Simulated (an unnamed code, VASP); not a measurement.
# Al4C3 (R-3m): VASP beside the unnamed code

One calculation is typed for both programs; each brings its own data sets. How far apart do they land? The cell is taken from a series of runs on this material, whose earlier steps may have relaxed, scaled, displaced or heated it; both programs get it as it stands.

Calculated with the unnamed code; plane waves, with VASP 6.6.1 beside it; PBEsol.

## (1) The structure

Symmetry: R-3m, No. 166, trigonal system. Conventional cell: a = 3.333 Å, b = 3.333 Å, c = 24.916 Å, α = 90.00°, β = 90.00°, γ = 120.00°. Nearest to Al lie 4 C at 1.95 to 2.16 Å. Nearest to Al lie 4 C at 1.91 to 2.17 Å. C has 5 Al at 1.91 to 2.16 Å nearest. Nearest to C lie 6 Al at 2.17 Å. Farther neighbours are not listed.

## (2) the unnamed code: relaxation of cell and atoms, PBEsol

The unnamed code runs on its PAW soft_1 files.

The relaxed volume is the usual yardstick between codes: in a stiff, nearly cubic crystal its relative difference is about their pressure difference at one cell divided by the bulk modulus.

Input file input.yaml:

```yaml
crystal:
  lattice:
    - [1.666516, 0.9621634, 8.3052086]
    - [-1.666516, 0.9621634, 8.3052086]
    - [0.0, -1.9243269, 8.3052086]
  atoms:
    - { symbol: Al, position: [0.86987806, 0.86987806, 0.86987806] }
    - { symbol: Al, position: [0.13012194, 0.13012194, 0.13012194] }
    - { symbol: Al, position: [0.7064868, 0.7064868, 0.7064868] }
    - { symbol: Al, position: [0.2935132, 0.2935132, 0.2935132] }
    - { symbol: C, position: [0.78327526, 0.78327526, 0.78327526] }
    - { symbol: C, position: [0.21672474, 0.21672474, 0.21672474] }
    - { symbol: C, position: [1.0, 0.0, 0.0] }
basis:
  ecutwfc: 420
  xc_grid: 2
hamiltonian:
  xc: pbesol
  pseudopotentials: { kind: paw, paw: { folder: soft_1 }, xc_functional: pbe }
kpoints:
  mp_grid: { grid: [9, 9, 9] }
scf:
  occupations: { method: fermi_dirac, width: 0.01 }
  max_iter: 150
output:
  forces: true
  stress: true
relax:
  f_tol: 0.01
  max_steps: 60
  cell: {}
checkpoint:
  write: "../pbesol.run"
  compress: false
  write_wavefunctions: false
  write_every: 100000
```

Started as:

```bash
dft run input.yaml --threads 4 --pin off --max-ram 7536MiB --backend cpu --events-out ev --progress --plain --runs-dir out
```

Numbers of over 12 decimals in the logs are rounded to 6 here.

The log of the run:

```text
basis.fft_grid_basis auto: the FFT boxes are laid along the combinations [[1, 0, -1], [0, 1, -1], [0, 0, 1]] of the cell's own vectors, 3.333, 3.333 and 8.525 Å long. The dense box has 24×24×60 points. Along the cell's own vectors, as sized, it would have 60×60×60, 6.25 times as many. Of the 12 symmetry operations that the crystal satisfies within crystal.symmetry.tolerance (time reversal apart; of a slab, those that [...]
Engine: dft, aarch64-unknown-linux-gnu
Pseudopotentials: kind: paw
Pseudopotential: Al, paw, valence charge 3, recommended cutoff 420 eV (normal), soft_1/Al.paw
Pseudopotential: C, paw, valence charge 4, recommended cutoff 420 eV (normal), soft_1/C.paw
Functional definition: PBEsol
  exchange = pbesol_x
  correlation = pbesol_c
Crystal: 7 atoms, lattice volume = 79.902 Å³
Basis set: ecut = 420 eV, 1569 PW (Γ), FFT grids on a1−a3, a2−a3, a3, exchange–correlation on 48×48×120 points (8 copies of the dense FFT grid, shifted against one another)
Bands: 19, of which v1, the nominal top of the filled ones, is band 12 counted from 1 (11 counted from 0)
Symmetry: 12 space group operations
Space group: R-3m (ITA 166), of the structure as read, at distance tolerance 4.3e-5 Å
k-points: 85 of 729
Non-local potential: Al, projectors of the file, l = 0: 2, l = 1: 2, l = 2: 1
Non-local potential: C, projectors of the file, l = 0: 2, l = 1: 2, l = 2: 1
PAW form: soft (Blöchl's): semilocal exchange-correlation on the pseudo side does not see the compensation charge
PAW frozen core: Al, regenerated for the run's functional, and the local potential with it (the file was generated under x = pbe(κ = 0.804, μ = 0.219515), c = pbe(β = 0.066725))
PAW frozen core: C, regenerated for the run's functional, and the local potential with it (the file was generated under x = pbe(κ = 0.804, μ = 0.219515), c = pbe(β = 0.066725))
PAW one-centre angular grid: Al, 110 points (default); XC on 64 Gauss nodes
PAW one-centre angular grid: C, 110 points (default); XC on 64 Gauss nodes
Initial density: superposition of atomic densities (chi_scale 0.1, normalization cell, long waves kept (reshape's long-wave potential 0.06 eV rms))
Initial wavefunctions: pseudopotential atomic-orbital guess
Functional: x = pbesol(κ = 0.804, μ = 0.123457), c = pbesol(β = 0.046)
SCF iter   1: F=—  HF=-2844.320874 eV  |F-HF|=—  |Δ(HF+E_count)|=         —  Δρ=1.17e-1  dr2=1.75e1  ethr=3.10e-3  ⟨swp⟩=6.4  Hψ=9125  notcnv=0
preconditioner: auto → none  [insulator: Δε(μ)=3.474 eV  Ē_g=11.466 eV  σ=0.010 eV  W_gap=1.00  n_scr=10 (ndim 8)  ℏωp=20.4 eV  f_vac=0.000  D(μ)=0.00/eV (n_scr^D=0)  ε∞_Penn≈4.2]
SCF iter   2: F=—  HF=-2839.162119 eV  |F-HF|=—  |Δ(HF+E_count)|=    5.16e0  Δρ=2.66e-2  dr2=5.44e-1  ethr=3.10e-3  ⟨swp⟩=3.4  Hψ=4219  notcnv=0  defer=183
SCF iter   3: F=—  HF=-2838.967713 eV  |F-HF|=—  |Δ(HF+E_count)|=   1.94e-1  Δρ=1.02e-2  dr2=6.41e-2  ethr=2.27e-3  ⟨swp⟩=2.2  Hψ=2696  notcnv=0  defer=184
SCF iter   4: F=—  HF=-2838.951626 eV  |F-HF|=—  |Δ(HF+E_count)|=   1.61e-2  Δρ=2.74e-3  dr2=2.90e-2  ethr=2.67e-4  ⟨swp⟩=2.8  Hψ=2630  notcnv=0  defer=184
SCF iter   5: F=—  HF=-2838.944456 eV  |F-HF|=—  |Δ(HF+E_count)|=   7.17e-3  Δρ=3.72e-4  dr2=1.02e-4  ethr=1.21e-4  ⟨swp⟩=2.6  Hψ=2595  notcnv=0  defer=184
SCF iter   6: F=—  HF=-2838.944427 eV  |F-HF|=—  |Δ(HF+E_count)|=   2.88e-5  Δρ=9.23e-5  dr2=3.23e-6  ethr=4.25e-7  ⟨swp⟩=2.0  Hψ=2289  notcnv=0  defer=184
SCF iter   7: F=—  HF=-2838.944387 eV  |F-HF|=—  |Δ(HF+E_count)|=   4.05e-5  Δρ=8.93e-6  dr2=6.69e-8  ethr=4.17e-10  ⟨swp⟩=3.0  Hψ=6163  notcnv=0
SCF iter   8: F=-2838.944387 eV  HF=-2838.944387 eV  |F-HF|=4.17e-10  |Δ(HF+E_count)|=   8.87e-9  Δρ=1.21e-6  dr2=1.11e-9  ethr=2.79e-10  ⟨swp⟩=2.1  Hψ=5020  notcnv=0
SCF 1 converged in 8 iterations: F = -2838.944387 eV  dr2 = 1.11e-9
  greatest PAW one-centre occupation: 0.648 electrons in one spin orbital (limit 2), on the C atom at site 5 (counted from 0), in its partial waves of l = 0
relax step   1: F+E_penalty+E_count = -2838.94438651 eV  Δ(F+E_penalty+E_count) = +0.000e0 eV  max|allowed force component| = 7.639e-2 eV/Å  Δτ_max = 0.0000 Å  P = +0.905 GPa  Ω = 79.902 Å³  (8 SCF iters, dr2 threshold 1.00e-7 eV, accepted)
[...]
relax step   3: F+E_penalty+E_count = -2838.94574539 eV  Δ(F+E_penalty+E_count) = -1.795e-4 eV  max|allowed force component| = 1.910e-2 eV/Å  Δτ_max = 0.0023 Å  P = -0.046 GPa  Ω = 80.346 Å³  energy of the carried Pulay correction = -3.530e-4 eV  (6 SCF iters, dr2 threshold 7.00e-7 eV, accepted)
[...]
relax step   4: F+E_penalty+E_count = -2838.94578063 eV  Δ(F+E_penalty+E_count) = -3.524e-5 eV  max|allowed force component| = 6.650e-3 eV/Å  Δτ_max = 0.0009 Å  P = -0.031 GPa  Ω = 80.344 Å³  energy of the carried Pulay correction = -3.510e-4 eV  (6 SCF iters, dr2 threshold 3.05e-8 eV, accepted)
[...]
relax step   5: F+E_penalty+E_count = -2838.94579760 eV  Δ(F+E_penalty+E_count) = -1.696e-5 eV  max|allowed force component| = 1.525e-3 eV/Å  Δτ_max = 0.0004 Å  P = -0.006 GPa  Ω = 80.331 Å³  energy of the carried Pulay correction = -3.405e-4 eV  (6 SCF iters, dr2 threshold 7.25e-9 eV, accepted)
[...]
relax step   6: F+E_penalty+E_count = -2838.94614613 eV  Δ(F+E_penalty+E_count) = -3.485e-4 eV  max|allowed force component| = 1.551e-3 eV/Å  Δτ_max = 0.0000 Å  P = +0.002 GPa  Ω = 80.331 Å³  stress off target by 5.61e-3 GPa  SCF on the basis re-selected at this cell (its energy is not comparable with the rows above)  (6 SCF iters)
basis re-selected at this cell: Δ(F+E_penalty+E_count) = -3.485e-4 eV, ΔP = +0.008 GPa vs the last step (what re-selecting the basis moved, of the pressure what is left beyond the Pulay correction that the steps carried, after the strain that the cell walked since its last selection, with what the two solves' SCF thresholds leave and, on support functions, any second-order correction that the steps lacked; it is no m [...]
SCF converged after 6 iterations
Free energy (F): -2838.946146 eV
Harris-Foulkes:  -2838.946146 eV  (|F-HF|=0.00e0)
Internal energy: -2838.946146 eV  (E = F + TS)
E sigma→0 (E₀):  -2838.946146 eV
Fermi energy:    8.753709 eV
--- Per-component energies (eV) ---
  E_band       = 68.331471
  E_kinetic    = 360.975755
  E_local      = -301.709934  (includes V_loc(G=0)·N_el)
  E_nonlocal   = 109.613099
  E_hartree    = 116.865564
  E_xc         = -294.662595
  E_vxc        = -297.190066  (∫ρ·V_xc dr)
  E_paw        = -2115.289306  (= ΣΔE_a)
  E_vpaw       = -37.088546  (= ΣTr[D̂ρ^β])
  E_aug_tail   = 0.000040  (compensation charges beyond the density's cutoff)
  E_ewald      = -714.878627
  E_core_change = 0.139858  (= ΣΔE_core)
  E_smearing   = -0.000000  (= −TS)
  E_closure    = 0.000000  (closes the sum)
  Σ components = -2838.946146   (vs F -2838.946146, Δ=0.00e0)
--- Forces (eV/Å), atoms counted from 1 ---
  atom   1  Al    -0.00000000    -0.00000000     0.00109702
  atom   2  Al     0.00000000     0.00000000    -0.00109702
  atom   3  Al    -0.00000000     0.00000000    -0.00076894
  atom   4  Al     0.00000000    -0.00000000     0.00076894
  atom   5  C      0.00000000    -0.00000000     0.00155060
  atom   6  C     -0.00000000     0.00000000    -0.00155060
  atom   7  C      0.00000000     0.00000000    -0.00000000
  max |Σ_I F_I| component: 4.63e-18 eV/Å
--- Stress (GPa, compression-positive) ---
        0.000664       0.000000      -0.000000
        0.000000       0.000664      -0.000000
       -0.000000      -0.000000       0.005613
  P = ⅓ Tr σ = 0.0023 GPa (0.023 kbar)
--- Relaxed structure (5 steps of the walk, 5 accepted, 1 SCFs on fresh bases) ---
  F+E_penalty+E_count = -2838.94614613 eV   max|allowed force component| = 1.551e-3 eV/Å   (the final SCF, on the basis selected at the relaxed cell)
  cell:  # Å, volume = 80.3306 Å³
    - [1.668920, 0.963551, 8.325668]
    - [-1.668920, 0.963551, 8.325668]
    - [0, -1.927103, 8.325668]
  atoms:
    - { symbol: Al, position: [0.870067, 0.870067, 0.870067] }
    - { symbol: Al, position: [0.129933, 0.129933, 0.129933] }
    - { symbol: Al, position: [0.706523, 0.706523, 0.706523] }
    - { symbol: Al, position: [0.293477, 0.293477, 0.293477] }
    - { symbol: C, position: [0.783343, 0.783343, 0.783343] }
    - { symbol: C, position: [0.216657, 0.216657, 0.216657] }
    - { symbol: C, position: [1.0, 0.0, 0.0] }
```

The job ended after 19 s (4 threads of Arm Neoverse N1, shared host; peak memory 0.43 GiB).

## (3) VASP: relaxation of cell and atoms, PBEsol

The same cell, functional, mesh and smearing now go to VASP, with its own data sets.

Lines of VASP's logs that name or quote its potential files are left out.

Input file INCAR:

```
SYSTEM = Al4C3
PREC = Accurate
ENCUT = 600
EDIFF = 1E-07
NELM = 120
ISMEAR = -1
SIGMA = 0.01
LREAL = .FALSE.
ALGO = Normal
GGA = PS
NBANDS = 19
LORBIT = 11
LWAVE = .FALSE.
LCHARG = .FALSE.
ISIF = 3
IBRION = 2
NSW = 80
EDIFFG = -0.005
LASPH = .TRUE.
GGA_COMPAT = .FALSE.
NELMIN = 4
EFERMI = MIDGAP
KPAR = 2
```

Input file POSCAR:

```
Al4C3
1.0
    1.6665160000      0.9621630000      8.3052090000
   -1.6665160000      0.9621630000      8.3052090000
    0.0000000000     -1.9243270000      8.3052090000
Al C
4 3
Direct
    0.8698781594      0.8698781594      0.8698777073
    0.1301219737      0.1301219737      0.1301219061
    0.7064868987      0.7064868987      0.7064865316
    0.2935132344      0.2935132344      0.2935130818
    0.7832753469      0.7832753469      0.7832749398
    0.2167247862      0.2167247862      0.2167246736
    0.0000000000      0.0000000000      0.0000000000
```

Input file KPOINTS:

```
Automatic mesh
0
Gamma
9 9 9
0 0 0
```

The projector-augmented-wave data sets are Al and C (PBE family, release 64).

Started as:

```bash
mpirun -np 2 vasp_std
```

The log of the run:

```text
[banner, memory and clock lines left out]
running    2 mpi-ranks, on    1 nodes
 distrk:  each k-point on    1 cores,    2 groups
 distr:  one band on    1 cores,    1 groups

 POSCAR found type information on POSCAR AlC
 POSCAR found :  2 types and       7 ions
|                                                                             |
|               ----> ADVICE to this user running VASP <----                  |
|                                                                             |
|     You enforced a specific xc type in the INCAR file but a different       |
|     [... a line on the potential file left out ...]
|     I HOPE YOU KNOW WHAT YOU ARE DOING!                                     |
|                                                                             |

 LDA part: xc-table for (Slater+PW92), standard interpolation
 POSCAR, INCAR and KPOINTS ok, starting setup
 FFT: planning ... GRIDC
 FFT: planning ... GRID_SOFT
 FFT: planning ... GRID
 WAVECAR not read
 entering main loop
       N       E                     dE             d eps       ncg     rms          rms(c)
DAV:   1     0.557958124435E+02    0.55796E+02   -0.11360E+04  3230   0.124E+03
DAV:   2    -0.467219127926E+02   -0.10252E+03   -0.98154E+02  4243   0.181E+02
DAV:   3    -0.530740808773E+02   -0.63522E+01   -0.63272E+01  4165   0.460E+01
DAV:   4    -0.531465660721E+02   -0.72485E-01   -0.72430E-01  4521   0.568E+00
DAV:   5    -0.531474136488E+02   -0.84758E-03   -0.84744E-03  4264   0.601E-01    0.131E+01
DAV:   6    -0.461772432085E+02    0.69702E+01   -0.23084E+01  3901   0.235E+01    0.409E+00
DAV:   7    -0.460687634525E+02    0.10848E+00   -0.18249E+00  4363   0.767E+00    0.270E+00
DAV:   8    -0.460171319809E+02    0.51631E-01   -0.16764E-01  3852   0.257E+00    0.499E-01
DAV:   9    -0.460106800372E+02    0.64519E-02   -0.20337E-02  4472   0.829E-01    0.241E-01
DAV:  10    -0.460108774027E+02   -0.19737E-03   -0.50927E-03  3669   0.410E-01    0.140E-01
DAV:  11    -0.460108875502E+02   -0.10148E-04   -0.22210E-04  4370   0.891E-02    0.603E-02
DAV:  12    -0.460108874116E+02    0.13858E-06   -0.33673E-05  4475   0.462E-02    0.104E-02
DAV:  13    -0.460108879307E+02   -0.51904E-06   -0.15427E-05  4393   0.227E-02    0.466E-03
DAV:  14    -0.460108879510E+02   -0.20328E-07   -0.50956E-06  3862   0.126E-02    0.216E-03
DAV:  15    -0.460108877664E+02    0.18457E-06   -0.74113E-07  3921   0.554E-03    0.779E-04
DAV:  16    -0.460108877806E+02   -0.14131E-07   -0.99597E-08  2098   0.204E-03
   1 F= -.46010888E+02 E0= -.46010888E+02  d E =-.460109E+02
[...]
2 F= -.46011603E+02 E0= -.46011603E+02  d E =-.715089E-03
[...]
3 F= -.46012661E+02 E0= -.46012661E+02  d E =-.177302E-02
[...]
4 F= -.46012754E+02 E0= -.46012754E+02  d E =-.929626E-04
[...]
5 F= -.46012776E+02 E0= -.46012776E+02  d E =-.115413E-03
 curvature:  -0.33 expect dE=-0.202E-04 dE for cont linesearch -0.559E-10
 trial: gam= 0.16766 g(F)=  0.437E-04 g(S)=  0.166E-04 ort =-0.254E-06 (trialstep = 0.856E+00)
 search vector abs. value=  0.711E-04
 bond charge predicted
       N       E                     dE             d eps       ncg     rms          rms(c)
DAV:   1    -0.460128056040E+02   -0.29377E-04   -0.95659E-04  3322   0.215E-01    0.125E-02
DAV:   2    -0.460128025126E+02    0.30914E-05   -0.14995E-05  4465   0.240E-02    0.665E-03
DAV:   3    -0.460128017259E+02    0.78673E-06   -0.35460E-06  4177   0.100E-02    0.183E-03
DAV:   4    -0.460128017096E+02    0.16316E-07   -0.40804E-07  3619   0.348E-03
   6 F= -.46012802E+02 E0= -.46012802E+02  d E =-.254929E-04
 trial-energy change:   -0.000025  1 .order   -0.000025   -0.000052    0.000001
 step:   0.8430(harm=  0.8430)  dis= 0.00094  next Energy=   -46.012802 (dE=-0.254E-04)
 reached required accuracy - stopping structural energy minimisation
```

[end of part 1 of 2]

[Lines on the potential files, build, host, timing and source positions are cut from VASP's logs without a mark.]

[Logs are printed without paths, hosts, clocks, repeated set-up lines and the standing remarks that a program may print on its own settings, such as how far it seeks lower states.]

[Hosts, paths, dates, database ids (printed as entryN), source tags and the programs' standing remarks are cut or masked in the printed files.]

[VASP runs that did not converge can be left out without a line of their own.]
